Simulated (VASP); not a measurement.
# RbVF3 (Pm-3m) in VASP: notebook

Runs on RbVF3. Level: PBEsol+U. Tasks: single point.

Program: VASP 6.6.1. These are calculated values, not measurements. Logs are shortened: lines on timing, memory, paths and dates and some standing lists are left out, and cuts for length are marked.

### 1 The cell of the first run

The structure is cubic, space group Pm-3m (No. 221). Conventional cell: a = 4.182 Å, b = 4.182 Å, c = 4.182 Å, α = 90.00°, β = 90.00°, γ = 90.00°. Within 3.9 Å of Rb (site symmetry m-3m) lie 12 F at 2.96 Å and 8 V at 3.62 Å. V (site symmetry m-3m) has 6 F at 2.09 Å within 2.8 Å. F (site symmetry 4/mmm) has 2 V at 2.09 Å within 2.8 Å.

### 2 Single point, PBEsol+U, collinear spin, ferromagnetic start

INCAR

```
PREC = Accurate
ENCUT = 600
EDIFF = 1E-6
ISMEAR = -1
SIGMA = 0.1
LREAL = False
LASPH = True
NELM = 200
ALGO = Normal
ISIF = 2
LWAVE = False
LCHARG = False
ISPIN = 2
MAGMOM = 0 1.5 0 0 0
LORBIT = 11
LMAXMIX = 4
LDAU = True
LDAUTYPE = 2
LDAUL = -1 2 -1
LDAUU = 0 1 0
LDAUJ = 0 0 0
LDAUPRINT = 1
GGA = PS
NBANDS = 34
GGA_COMPAT = False
```

KPOINTS

```
regular mesh
0
Gamma
  5 5 5
```

POSCAR

```
RbVF3
1.0
    4.1820000000      0.0000000000      0.0000000000
    0.0000000000      4.1820000000      0.0000000000
    0.0000000000      0.0000000000      4.1820000000
Rb V F
1 1 3
Direct
    0.0000000000      0.0000000000      0.0000000000
    0.5000000000      0.5000000000      0.5000000000
    0.5000000000      0.5000000000      0.0000000000
    0.0000000000      0.5000000000      0.5000000000
    0.5000000000      0.0000000000      0.5000000000
```

Potentials or basis: VASP PAW PBE potentials, release 64 (Rb_sv, V_sv, F).

Started as:

```
cat potpaw_PBE.64/Rb_sv/POTCAR potpaw_PBE.64/V_sv/POTCAR potpaw_PBE.64/F/POTCAR > POTCAR
mpirun -np 1 vasp_std > vasp.out
```

OUTCAR:

```text
PREC = Accurate
   ENCUT = 600
   EDIFF = 1E-6
   ISMEAR = -1
   LREAL = False
   LASPH = True
   NELM = 200
   ISIF = 2
   ISPIN = 2
   LORBIT = 11
   GGA = PS

 ion  position               nearest neighbor table
   1  0.000  0.000  0.000-   3 2.96   4 2.96   5 2.96   4 2.96   5 2.96   3 2.96   4 2.96   4 2.96
                             3 2.96   5 2.96   5 2.96   3 2.96   2 3.62   2 3.62   2 3.62   2 3.62
   2  0.500  0.500  0.500-   3 2.09   4 2.09   5 2.09   3 2.09   5 2.09   4 2.09   1 3.62   1 3.62
                             1 3.62   1 3.62   1 3.62   1 3.62   1 3.62   1 3.62
   3  0.500  0.500  0.000-   2 2.09   2 2.09   1 2.96   1 2.96   1 2.96   1 2.96
   4  0.000  0.500  0.500-   2 2.09   2 2.09   1 2.96   1 2.96   1 2.96   1 2.96
   5  0.500  0.000  0.500-   2 2.09   2 2.09   1 2.96   1 2.96   1 2.96   1 2.96

  LATTYP: Found a simple cubic cell.
 ALAT       =     4.1820000000

  Lattice vectors:

 A1 = (   4.1820000000,   0.0000000000,   0.0000000000)
 A2 = (   0.0000000000,   4.1820000000,   0.0000000000)
 A3 = (   0.0000000000,   0.0000000000,   4.1820000000)

Analysis of symmetry for initial positions (statically):
=====================================================================
 Subroutine PRICEL returns:
 Original cell was already a primitive cell.

 Routine SETGRP: Setting up the symmetry group for a
 simple cubic supercell.

 Subroutine GETGRP returns: Found 48 space group operations
 (whereof 48 operations were pure point group operations)
 out of a pool of 48 trial point group operations.

The static configuration has the point symmetry O_h .

Analysis of symmetry for dynamics (positions and initial velocities):
=====================================================================
 Subroutine PRICEL returns:
 Original cell was already a primitive cell.

 Routine SETGRP: Setting up the symmetry group for a
 simple cubic supercell.

 Subroutine GETGRP returns: Found 48 space group operations
 (whereof 48 operations were pure point group operations)
 out of a pool of 48 trial point group operations.

The dynamic configuration has the point symmetry O_h .

Analysis of structural, dynamic, and magnetic symmetry:
=====================================================================
 Subroutine PRICEL returns:
 Original cell was already a primitive cell.

 Routine SETGRP: Setting up the symmetry group for a
 simple cubic supercell.

 Subroutine GETGRP returns: Found 48 space group operations
 (whereof 48 operations were pure point group operations)
 out of a pool of 48 trial point group operations.

The overall configuration has the point symmetry O_h .

 Subroutine INISYM returns: Found 48 space group operations
 (whereof 48 operations are pure point group operations),
 and found     1 'primitive' translations

----------------------------------------------------------------------------------------

                                     Primitive cell

  volume of cell :      73.1395

  direct lattice vectors                    reciprocal lattice vectors
     4.182000000  0.000000000  0.000000000     0.239120038  0.000000000  0.000000000
     0.000000000  4.182000000  0.000000000     0.000000000  0.239120038  0.000000000
     0.000000000  0.000000000  4.182000000     0.000000000  0.000000000  0.239120038

  length of vectors
     4.182000000  4.182000000  4.182000000     0.239120038  0.239120038  0.239120038

  position of ions in fractional coordinates (direct lattice)
     0.000000000  0.000000000  0.000000000
     0.500000000  0.500000000  0.500000000
     0.500000000  0.500000000  0.000000000
     0.000000000  0.500000000  0.500000000
     0.500000000  0.000000000  0.500000000

  ion indices of the primitive-cell ions
   primitive index   ion index
[... 82 lines left out ...]
     AMIX_MAG =   1.60;   BMIX_MAG =  1.00
  volume/ion in A,a.u.               =      14.63        98.71
  Fermi-wavevector in a.u.,A,eV,Ry     =   1.371451  2.591667 25.590896  1.880878
  Thomas-Fermi vector in A             =   2.497147
   LORBIT       =     11    0 simple, 1 ext, 2 COOP (PROOUT), +10 PAW based schemes
 LDA+U is selected, type is set to LDAUTYPE =  2
   angular momentum for each species LDAUL =    -1    2   -1
   U (eV)           for each species LDAUU =   0.0  1.0  0.0
   J (eV)           for each species LDAUJ =   0.0  0.0  0.0
   GGA     = PS    functional components
   LHFCALC =     F    Hartree Fock is set to
   AEXX    =    0.0000 exact exchange contribution
   IVDW    =     0    specifies the selected vdW correction
   LEPSILON=     F    determine dielectric tensor
   LRPA    =     F    only Hartree local field effects (RPA)
 spin polarized calculation
  energy-cutoff  :      600.00
  volume of cell :       73.14
 maximum number of plane-waves:      2469
 NGX is ok and might be reduce to    36
   NGX = 17   NGY = 17   NGZ = 17

atom =   2  type =  2  l = 2

 onsite density matrix

spin component  1

  0.8975  0.0000  0.0000  0.0000  0.0000
  0.0000  0.8975  0.0000 -0.0000 -0.0000
  0.0000  0.0000  0.1044  0.0000  0.0000
  0.0000 -0.0000  0.0000  0.8975 -0.0000
  0.0000 -0.0000  0.0000 -0.0000  0.1044

spin component  2

  0.0211  0.0000  0.0000  0.0000  0.0000
  0.0000  0.0211  0.0000  0.0000 -0.0000
  0.0000  0.0000  0.0866 -0.0000  0.0000
  0.0000  0.0000 -0.0000  0.0211 -0.0000
  0.0000 -0.0000  0.0000 -0.0000  0.0866

 occupancies and eigenvectors

  o =  0.0211  v =  0.0000  0.0000  0.0000  0.0000  0.0000  1.0000  0.0000  0.0000  0.0000  0.0000      0.0000  0.0000  0.0000  0.0000  0.0000  0.0000  0.0000  0.0000  0.0000  0.0000
  o =  0.0211  v =  0.0000  0.0000  0.0000  0.0000  0.0000  0.0000 -0.0184  0.0000  0.9998 -0.0000      0.0000  0.0000  0.0000  0.0000  0.0000  0.0000  0.0000  0.0000  0.0000  0.0000
  o =  0.0211  v =  0.0000  0.0000  0.0000  0.0000  0.0000  0.0000  0.9998 -0.0000  0.0184  0.0000      0.0000  0.0000  0.0000  0.0000  0.0000  0.0000  0.0000  0.0000  0.0000  0.0000
  o =  0.0866  v =  0.0000  0.0000  0.0000  0.0000  0.0000  0.0000 -0.0000  1.0000 -0.0000 -0.0016      0.0000  0.0000  0.0000  0.0000  0.0000  0.0000  0.0000  0.0000  0.0000  0.0000
  o =  0.0866  v =  0.0000  0.0000  0.0000  0.0000  0.0000  0.0000  0.0000 -0.0016 -0.0000 -1.0000      0.0000  0.0000  0.0000  0.0000  0.0000  0.0000  0.0000  0.0000  0.0000  0.0000
  o =  0.1044  v =  0.0000 -0.0000 -0.9980 -0.0000  0.0627  0.0000  0.0000  0.0000  0.0000  0.0000      0.0000  0.0000  0.0000  0.0000  0.0000  0.0000  0.0000  0.0000  0.0000  0.0000
  o =  0.1044  v =  0.0000 -0.0000 -0.0627  0.0000 -0.9980  0.0000  0.0000  0.0000  0.0000  0.0000      0.0000  0.0000  0.0000  0.0000  0.0000  0.0000  0.0000  0.0000  0.0000  0.0000
  o =  0.8975  v =  0.0000  0.1964 -0.0000 -0.9805  0.0000  0.0000  0.0000  0.0000  0.0000  0.0000      0.0000  0.0000  0.0000  0.0000  0.0000  0.0000  0.0000  0.0000  0.0000  0.0000
  o =  0.8975  v =  1.0000  0.0000  0.0000  0.0000  0.0000  0.0000  0.0000  0.0000  0.0000  0.0000      0.0000  0.0000  0.0000  0.0000  0.0000  0.0000  0.0000  0.0000  0.0000  0.0000
  o =  0.8975  v =  0.0000  0.9805 -0.0000  0.1964  0.0000  0.0000  0.0000  0.0000  0.0000  0.0000      0.0000  0.0000  0.0000  0.0000  0.0000  0.0000  0.0000  0.0000  0.0000  0.0000

 number of electron      43.0000037 magnetization       3.0000222

 Free energy of the ion-electron system (eV)
  ---------------------------------------------------
  ext. energy  EPLUGINS =         0.00000000
  ---------------------------------------------------
  free energy    TOTEN  =       -29.12145553 eV

  energy without entropy =      -29.12095710  energy(sigma->0) =      -29.12120632

 E-fermi :   4.9212     XC(G=0): -10.0798

 val. band max:        4.1736524214   @ k =   0.4000   0.4000   0.4000
 cond. band min:       5.5342238097   @ k =   0.0000   0.0000   0.0000
 fundamental gap:      1.3605713882
 Fermi energy:         4.9212165257

 spin component 1

 k-point     1 :       0.0000    0.0000    0.0000
  band No.  band energies     occupation
      1     -60.4837      1.00000
      2     -34.5192      1.00000
      3     -34.5191      1.00000
      4     -34.5190      1.00000
      5     -23.3706      1.00000
      6     -20.8951      1.00000
[... 349 lines left out ...]
     32      13.0936      0.00000
     33      14.1622      0.00000
 Fermi energy:         4.9212165257

 spin component 2

 k-point     1 :       0.0000    0.0000    0.0000
  band No.  band energies     occupation
      1     -57.8675      1.00000
      2     -31.9340      1.00000
      3     -31.9340      1.00000
      4     -31.9339      1.00000
      5     -23.3654      1.00000
      6     -20.8321      1.00000
[... 349 lines left out ...]
     32      14.0760      0.00000
     33      14.4000      0.00000
 [bands above 33 left out]

------------------------ aborting loop because EDIFF is reached ----------------------------------------

  FORCE on cell =-STRESS in cart. coord.  units (eV):
  Direction    XX          YY          ZZ          XY          YZ          ZX
  --------------------------------------------------------------------------------------
  -------------------------------------------------------------------------------------
  Total       -0.4063154     -0.4063154     -0.4063154     -0.0000000     -0.0000000      0.0000000
  in kB       -8.9006507     -8.9006507     -8.9006507     -0.0000000     -0.0000000      0.0000000
  external PRESSURE =      -8.9006507 kB  Pullay stress =       0.0000000 kB

 VOLUME and BASIS-vectors are now :
 -----------------------------------------------------------------------------
  energy-cutoff  :      600.00
  volume of cell :       73.14
      direct lattice vectors                 reciprocal lattice vectors
     4.182000000  0.000000000  0.000000000     0.239120038  0.000000000  0.000000000
     0.000000000  4.182000000  0.000000000     0.000000000  0.239120038  0.000000000
     0.000000000  0.000000000  4.182000000     0.000000000  0.000000000  0.239120038

 POSITION                                       TOTAL-FORCE (eV/Angst)
 -----------------------------------------------------------------------------------
      0.00000      0.00000      0.00000         0.000000      0.000000      0.000000
      2.09100      2.09100      2.09100         0.000000      0.000000      0.000000
      2.09100      2.09100      0.00000         0.000000      0.000000      0.000000
      0.00000      2.09100      2.09100         0.000000      0.000000      0.000000
      2.09100      0.00000      2.09100         0.000000      0.000000      0.000000
 -----------------------------------------------------------------------------------
    total drift:                                0.000000      0.000000      0.000000

  FREE ENERGIE OF THE ION-ELECTRON SYSTEM (eV)
  ---------------------------------------------------
  free  energy   TOTEN  =       -29.1214555330 eV

  energy  without entropy=      -29.1209570975  energy(sigma->0) =      -29.12120632

 total charge

# of ion       s       p       d       tot
------------------------------------------
    1        1.936   5.358   0.027   7.321
    2        2.131   6.112   3.114  11.357
    3        1.722   4.366   0.000   6.088
    4        1.722   4.366   0.000   6.088
    5        1.722   4.366   0.000   6.088
--------------------------------------------------
tot          9.234  24.568   3.141  36.943

 magnetization (x)

# of ion       s       p       d       tot
------------------------------------------
    1       -0.000   0.000   0.002   0.003
    2        0.012   0.012   2.654   2.678
    3       -0.001   0.017   0.000   0.016
    4       -0.001   0.017   0.000   0.016
    5       -0.001   0.017   0.000   0.016
--------------------------------------------------
tot          0.009   0.063   2.656   2.729
```

Run time: 97 s. Hardware: 1 thread of Intel Xeon 8481C, shared host; peak memory 0.26 GiB.

Results:

- Free energy: -29.1215 eV
- Pressure: -0.9 GPa
- Band gap on the k mesh: 1.36 eV (least direct gap 1.67 eV)
- Net moment: 3.00 μB per cell
- Site moments: Rb +0.00; V +2.68; F +0.02 μB
- Valence electrons inside the program's atomic spheres: Rb 7.32; V 11.36; F 6.09

Levels at points of the mesh, in eV from the valence-band top:
Spin up:
```
           k point  band 21  band 22  band 23  band 24  band 25  band 26
(0.00, 0.00, 0.00)    -1.05    -1.05    -1.05     1.36     1.36     1.43
```
Spin down:
| k point | band 16 | band 17 | band 18 | band 19 | band 20 | band 21 | band 22 | band 23 | band 24 | band 25 |
| --- | --- | --- | --- | --- | --- | --- | --- | --- | --- | --- |
| (0.00, 0.00, 0.00) | -5.98 | -5.98 | -5.70 | -5.70 | -5.70 | 1.86 | 2.43 | 2.43 | 2.43 | 2.83 |

Eigenvalues of the final occupation matrices:
```
    site  spin  trace               eigenvalues
site 2 d     1   2.90  0.10 0.10 0.90 0.90 0.90
site 2 d     2   0.24  0.02 0.02 0.02 0.09 0.09
```

Caveat: the PAW data sets were made with another functional, which shifts forces and pressure a little; an odd mesh through Γ misses points on the zone boundary, where band edges can lie.

### 3 Single point, PBEsol+U, collinear spin, ferromagnetic start

INCAR

```
PREC     = Accurate       # precision mode
ENCUT    = 600            # plane-wave cutoff, eV
EDIFF    = 1E-6           # SCF threshold, eV
ISMEAR   = -1             # smearing method
SIGMA    = 0.1            # smearing width, eV
LREAL    = False          # projectors in reciprocal space
LASPH    = True           # aspherical terms in the spheres
NELM     = 200            # most SCF steps
ALGO     = Normal         # electronic algorithm
ISIF     = 2              # what is computed and relaxed
LWAVE    = False          # write WAVECAR
LCHARG   = False          # write CHGCAR
ISPIN    = 2              # spin polarisation
MAGMOM   = 0 1.5 0 0 0    # initial moments
LORBIT   = 11             # projections on sites
LMAXMIX  = 4              # l up to which the mixer works
LDAU     = True           # DFT+U
LDAUTYPE = 2            
LDAUL    = -1 2 -1        # shell
LDAUU    = 0 3 0          # U, eV
LDAUJ    = 0 0 0        
LDAUPRINT= 1            
GGA      = PS             # functional
NBANDS   = 34             # bands
GGA_COMPAT= False
```

KPOINTS

```
Automatic mesh
0
Gamma
  5 5 5
```

POSCAR is that of step 2.

Potentials or basis: VASP PAW PBE potentials, release 64 (Rb_sv, V_sv, F).

Started as:

```
cat potpaw_PBE.64/Rb_sv/POTCAR potpaw_PBE.64/V_sv/POTCAR potpaw_PBE.64/F/POTCAR > POTCAR
mpirun -np 1 vasp_std > vasp.out
```

Wall time 99 s (1 thread of Intel Xeon 8481C, shared host); peak memory 0.26 GiB.

It converged, with:

```yaml
Free_energy: -28.4739 eV
Pressure: 0.5 GPa
Band_gap_on_the_k_mesh: 2.17 eV (least direct gap 3.06 eV)
Net_moment: 3.00 μB per cell
Site_moments: Rb +0.00; V +2.72; F +0.01 μB
Valence_electrons_inside_the_program's_atomic_spheres: Rb 7.32; V 11.35; F 6.09
```

Levels at points of the mesh, in eV from the valence-band top:
Spin up:
| k point | band 21 | band 22 | band 23 | band 24 | band 25 | band 26 |
| --- | --- | --- | --- | --- | --- | --- |
| (0.00, 0.00, 0.00) | -1.08 | -1.08 | -1.08 | 2.17 | 2.81 | 2.81 |
Spin down:
| k point | band 18 | band 19 | band 20 | band 21 | band 22 | band 23 |
| --- | --- | --- | --- | --- | --- | --- |
| (0.00, 0.00, 0.00) | -4.93 | -4.93 | -4.93 | 2.59 | 3.89 | 3.89 |

Eigenvalues of the final occupation matrices:
```csv
site,spin,trace,eigenvalues
site 2 d,1,2.92,0.09 0.09 0.91 0.91 0.91
site 2 d,2,0.21,0.02 0.02 0.02 0.08 0.08
```

Caveat: the PAW data sets were made with another functional, which shifts forces and pressure a little; an odd mesh through Γ misses points on the zone boundary, where band edges can lie.

### 4 Single point, PBEsol+U, collinear spin, ferromagnetic start

INCAR

```
PREC = Accurate ; ENCUT = 600
EDIFF = 1E-6 ; ISMEAR = -1
SIGMA = 0.1 ; LREAL = False
LASPH = True ; NELM = 200
ALGO = Normal ; ISIF = 2
LWAVE = False ; LCHARG = False
ISPIN = 2 ; MAGMOM = 0 1.5 0 0 0
LORBIT = 11 ; LMAXMIX = 4
LDAU = True ; LDAUTYPE = 2
LDAUL = -1 2 -1 ; LDAUU = 0 5 0
LDAUJ = 0 0 0 ; LDAUPRINT = 1
GGA = PS ; NBANDS = 34
GGA_COMPAT = False
```

KPOINTS is that of step 3.

POSCAR is that of step 3.

Started as:

```
cat potpaw_PBE.64/Rb_sv/POTCAR potpaw_PBE.64/V_sv/POTCAR potpaw_PBE.64/F/POTCAR > POTCAR
mpirun -np 1 vasp_std > vasp.out
```

Run time: 1.7 min. Hardware: 1 thread of Intel Xeon 8481C, shared host; peak memory 0.26 GiB.

The run converged. Its results:

| Item | Value |
| --- | --- |
| Free energy | -27.8931 eV |
| Pressure | 1.8 GPa |
| Band gap on the k mesh | 2.94 eV (least direct gap 4.06 eV) |
| Net moment | 3.00 μB per cell |
| Site moments | Rb +0.00; V +2.76; F +0.01 μB |
| Valence electrons inside the program's atomic spheres | Rb 7.32; V 11.35; F 6.10 |

Levels at points of the mesh, in eV from the valence-band top:
Spin up:
```
           k point  band 20  band 21  band 22  band 23  band 24  band 25  band 26  band 27
(0.00, 0.00, 0.00)    -4.18    -1.13    -1.13    -1.13     2.94     4.28     4.28     5.85
```
Spin down:
```csv
k point,band 18,band 19,band 20,band 21,band 22,band 23
"(0.00, 0.00, 0.00)",-4.14,-4.14,-4.14,3.34,5.32,5.32
```

Eigenvalues of the final occupation matrices:
```tsv
site	spin	trace	eigenvalues
site 2 d	1	2.93	0.08 0.08 0.92 0.92 0.92
site 2 d	2	0.19	0.02 0.02 0.02 0.07 0.07
```

Caveat: the PAW data sets were made with another functional, which shifts forces and pressure a little; an odd mesh through Γ misses points on the zone boundary, where band edges can lie.

### 5 Single point, PBEsol+U, collinear spin, ferromagnetic start

INCAR

```
SYSTEM = RbVF3
  ALGO = Normal
  EDIFF = 1E-6
  ENCUT = 600
  GGA = PS
  GGA_COMPAT = .FALSE.
  ISIF = 2
  ISMEAR = -1
  ISPIN = 2
  LASPH = .TRUE.
  LCHARG = .FALSE.
  LDAU = .TRUE.
  LDAUJ = 0 0 0
  LDAUL = -1 2 -1
  LDAUPRINT = 1
  LDAUTYPE = 2
  LDAUU = 0 7 0
  LMAXMIX = 4
  LORBIT = 11
  LREAL = .FALSE.
  LWAVE = .FALSE.
  MAGMOM = 0 1.5 0 0 0
  NBANDS = 34
  NELM = 200
  PREC = Accurate
  SIGMA = 0.1
```

KPOINTS

```
k-points
0
G
  5 5 5
  0 0 0
```

POSCAR is that of step 4.

Started as:

```
cat potpaw_PBE.64/Rb_sv/POTCAR potpaw_PBE.64/V_sv/POTCAR potpaw_PBE.64/F/POTCAR > POTCAR
mpirun -np 1 vasp_std > vasp.out
```

Wall time 97 s (1 thread of Intel Xeon 8481C, shared host); peak memory 0.26 GiB.

It converged, with:

- Free energy: -27.3739 eV
- Pressure: 3.1 GPa
- Band gap on the k mesh: 3.71 eV (least direct gap 4.93 eV)
- Net moment: 3.00 μB per cell
- Site moments: Rb +0.00; V +2.79; F +0.01 μB
- Valence electrons inside the program's atomic spheres: Rb 7.32; V 11.35; F 6.11

Levels at points of the mesh, in eV from the valence-band top:
Spin up:
```csv
k point,band 19,band 20,band 21,band 22,band 23,band 24,band 25,band 26,band 27,band 28
"(0.00, 0.00, 0.00)",-3.38,-3.38,-1.22,-1.22,-1.22,3.71,5.70,5.70,6.77,6.77
```
Spin down:
```csv
k point,band 16,band 17,band 18,band 19,band 20,band 21,band 22,band 23,band 24,band 25
"(0.00, 0.00, 0.00)",-3.63,-3.63,-3.35,-3.35,-3.35,4.11,6.26,6.26,6.70,6.70
```

Eigenvalues of the final occupation matrices:
| site | spin | trace | eigenvalues |
| --- | --- | --- | --- |
| site 2 d | 1 | 2.95 | 0.08 0.08 0.93 0.93 0.93 |
| site 2 d | 2 | 0.17 | 0.01 0.01 0.01 0.06 0.06 |

Caveat: the cell stands under pressure; the PAW data sets were made with another functional, which shifts forces and pressure a little; an odd mesh through Γ misses points on the zone boundary, where band edges can lie. The state reached can hang on the start; a lower one may exist.

### 6 Summary

| U | gap on the mesh (eV) | pressure (GPa) | moment (μB) |
| --- | --- | --- | --- |
| V d U = 1.0 eV | 1.36 | -0.9 | 3.00 |
| V d U = 3.0 eV | 2.17 | 0.5 | 3.00 |
| V d U = 5.0 eV | 2.94 | 1.8 | 3.00 |
| V d U = 7.0 eV | 3.71 | 3.1 | 3.00 |

Alike in all rows: task single point; level PBEsol+U; potentials or basis VASP PAW PBE potentials, release 64 (Rb_sv, V_sv, F); spin collinear, ferromagnetic start; cell as given; k mesh 5 × 5 × 5; cutoff (eV) 600; smearing fermi-dirac 0.1 eV.

Caveats: the PAW data sets were made with another functional, which shifts forces and pressure a little; an odd mesh through Γ misses points on the zone boundary, where band edges can lie; the cell stands under pressure (at least some runs).

Total energies depend on the potentials used, so only differences within one code and one set of settings carry meaning.
